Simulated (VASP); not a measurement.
# TlIn (P1) in VASP: notebook, part 2 of 2

VASP 6.6.1.

## Step 3: Single point, r2SCAN

POSCAR

```
TlIn
1.0
    1.7575800000      0.9752500000      5.6479300000
   -1.6369700000      0.9540100000      5.6147700000
    0.0419100000     -2.0162200000      5.6467200000
Tl In
1 1
Direct
    0.5135200000      0.4211200000      0.5813800000
    0.9580300000      0.0097700000      0.9881700000
```

INCAR.step1

```
SYSTEM = TlIn
ALGO     = Normal         ! electronic algorithm
EDIFF    = 1E-4           ! SCF threshold, eV
ENCUT    = 520            ! plane-wave cutoff, eV
GGA      = PE             ! functional
ISMEAR   = -1             ! smearing method
LASPH    = .True.         ! aspherical terms in the spheres
LCHARG   = .False.        ! write CHGCAR
LREAL    = .False.        ! projectors in reciprocal space
LWAVE    = .True.         ! write WAVECAR
NBANDS   = 20             ! bands
NELM     = 60             ! most SCF steps
PREC     = Accurate       ! precision mode
SIGMA    = 0.1            ! smearing width, eV
```

INCAR.step2

```
SYSTEM = TlIn
ALGO     = Normal         ! electronic algorithm
EDIFF    = 1E-6           ! SCF threshold, eV
ENCUT    = 520            ! plane-wave cutoff, eV
ISIF     = 2              ! what is computed and relaxed
ISMEAR   = -1             ! smearing method
ISTART   = 1            
LASPH    = .True.         ! aspherical terms in the spheres
LCHARG   = .False.        ! write CHGCAR
LMIXTAU  = .True.       
LREAL    = .False.        ! projectors in reciprocal space
LWAVE    = .False.        ! write WAVECAR
METAGGA  = R2SCAN         ! meta-GGA
NBANDS   = 20             ! bands
NELM     = 60             ! most SCF steps
PREC     = Accurate       ! precision mode
SIGMA    = 0.1            ! smearing width, eV
```

KPOINTS

```
k-points
0
Gamma
  5 5 5
  0 0 0
```

Potentials or basis: VASP PAW PBE potentials, release 64 (Tl_d, In_d).

Started as:

```
cat potpaw_PBE.64/Tl_d/POTCAR potpaw_PBE.64/In_d/POTCAR > POTCAR
cp INCAR.step1 INCAR
mpirun -np 1 vasp_std > vasp.out
cp INCAR.step2 INCAR
mpirun -np 1 vasp_std > vasp.out
```

OUTCAR:

```text
SYSTEM = TlIn
   EDIFF = 1E-6
   ENCUT = 520
   ISIF = 2
   ISMEAR = -1
   ISTART = 1
   LASPH = .True.
   LREAL = .False.
   METAGGA = R2SCAN
   NELM = 60
   PREC = Accurate

 ion  position               nearest neighbor table
   1  0.514  0.421  0.581-   2 3.00   2 3.23   2 3.31   2 3.62   2 3.67   2 3.93
   2  0.958  0.010  0.988-   1 3.00   1 3.23   1 3.31   1 3.62   1 3.67   1 3.93

  LATTYP: Found a triclinic cell.
 ALAT       =     3.3947784060
 B/A-ratio  =     1.0050807835
 C/A-ratio  =     1.7659298856
 COS(alpha) =     0.0114642705
 COS(beta)  =     0.3033778524
 COS(gamma) =     0.4866595751

  Lattice vectors:

 A1 = (  -3.3945500000,  -0.0212400000,  -0.0331600000)
 A2 = (  -1.6788800000,   2.9702300000,  -0.0319500000)
 A3 = (  -1.7575800000,  -0.9752500000,  -5.6479300000)

Analysis of symmetry for initial positions (statically):
=====================================================================
 Subroutine PRICEL returns:
 Original cell was already a primitive cell.

 Routine SETGRP: Setting up the symmetry group for a
[... 163 lines left out ...]
  ---------------------------------------------------
  free energy    TOTEN  =       -75.55189598 eV

  energy without entropy =      -75.51308186  energy(sigma->0) =      -75.53248892

 E-fermi :   6.8010     XC(G=0): -10.6877

 val. band max:        6.7934109333   @ k =  -0.4000   0.2000   0.4000
 cond. band min:       6.8036855553   @ k =   0.2000  -0.4000   0.4000
 fundamental gap:      0.0102746220
 Fermi energy:         6.8009529928

 k-point     1 :       0.0000    0.0000    0.0000
  band No.  band energies     occupation
      1      -8.6982      2.00000
      2      -8.6356      2.00000
      3      -8.6066      2.00000
      4      -8.4957      2.00000
      5      -8.4907      2.00000
      6      -5.7774      2.00000
[... 541 lines left out ...]
     19      17.4860      0.00000
     20      18.8944      0.00000

 [... further k-points ...]

------------------------ aborting loop because EDIFF is reached ----------------------------------------

  FORCE on cell =-STRESS in cart. coord.  units (eV):
  Direction    XX          YY          ZZ          XY          YZ          ZX
  --------------------------------------------------------------------------------------
  -------------------------------------------------------------------------------------
  Total        0.4496958      0.2880321      1.0400924     -0.0232889     -0.1638173      0.2163867
  in kB       12.6348163      8.0926544     29.2228141     -0.6543343     -4.6026707      6.0796783
  external PRESSURE =      16.6500949 kB  Pullay stress =       0.0000000 kB

 VOLUME and BASIS-vectors are now :
 -----------------------------------------------------------------------------
  energy-cutoff  :      520.00
  volume of cell :       57.02
      direct lattice vectors                 reciprocal lattice vectors
     1.757580000  0.975250000  5.647930000     0.292991234  0.166224145  0.057177474
    -1.636970000  0.954010000  5.614770000    -0.296266925  0.169889792  0.062859809
     0.041910000 -2.016220000  5.646720000     0.001536584 -0.335188294  0.057400094

 POSITION                                       TOTAL-FORCE (eV/Angst)
 -----------------------------------------------------------------------------------
      0.23756     -0.26963      8.54771        -0.096871      0.060246     -1.094334
      1.70924     -1.04873     11.04566         0.096871     -0.060246      1.094334
 -----------------------------------------------------------------------------------
    total drift:                               -0.000002      0.000021     -0.000451

  FREE ENERGIE OF THE ION-ELECTRON SYSTEM (eV)
  ---------------------------------------------------
  free  energy   TOTEN  =       -75.5518959784 eV

  energy  without entropy=      -75.5130818604  energy(sigma->0) =      -75.53248892
```

It took 9.7 min on 1 thread of Intel Xeon Platinum 8259CL at 2.50GHz (Skylake/Cascade Lake), shared host; peak memory 0.39 GiB.

Results:

* Free energy: -75.5519 eV
* Pressure: 1.7 GPa
* Largest force: 1.100 eV/Å
* Band gap on the k mesh: zero (bands 13 and 14 overlap by 3.83 eV)

Forces in eV/Å, atoms in the order of the input:
```
Tl  -0.097  0.060 -1.094
In   0.097 -0.060  1.094
```

Levels at points of the mesh, in eV from the Fermi level:
```tsv
k point	band 9	band 10	band 11	band 12	band 13	band 14	band 15	band 16	band 17	band 18
(0.00, 0.00, 0.00)	-12.12	-12.11	-10.50	-5.21	-3.20	8.10	8.25	9.72	10.17	10.66
```

Caveat: the k points lie up to 0.44 Å⁻¹ apart, too coarse for converged energies and pressures of a metal; the PAW data sets were made with another functional, which shifts forces and pressure a little; spin-orbit coupling is left out, which moves the levels of the heavy elements.
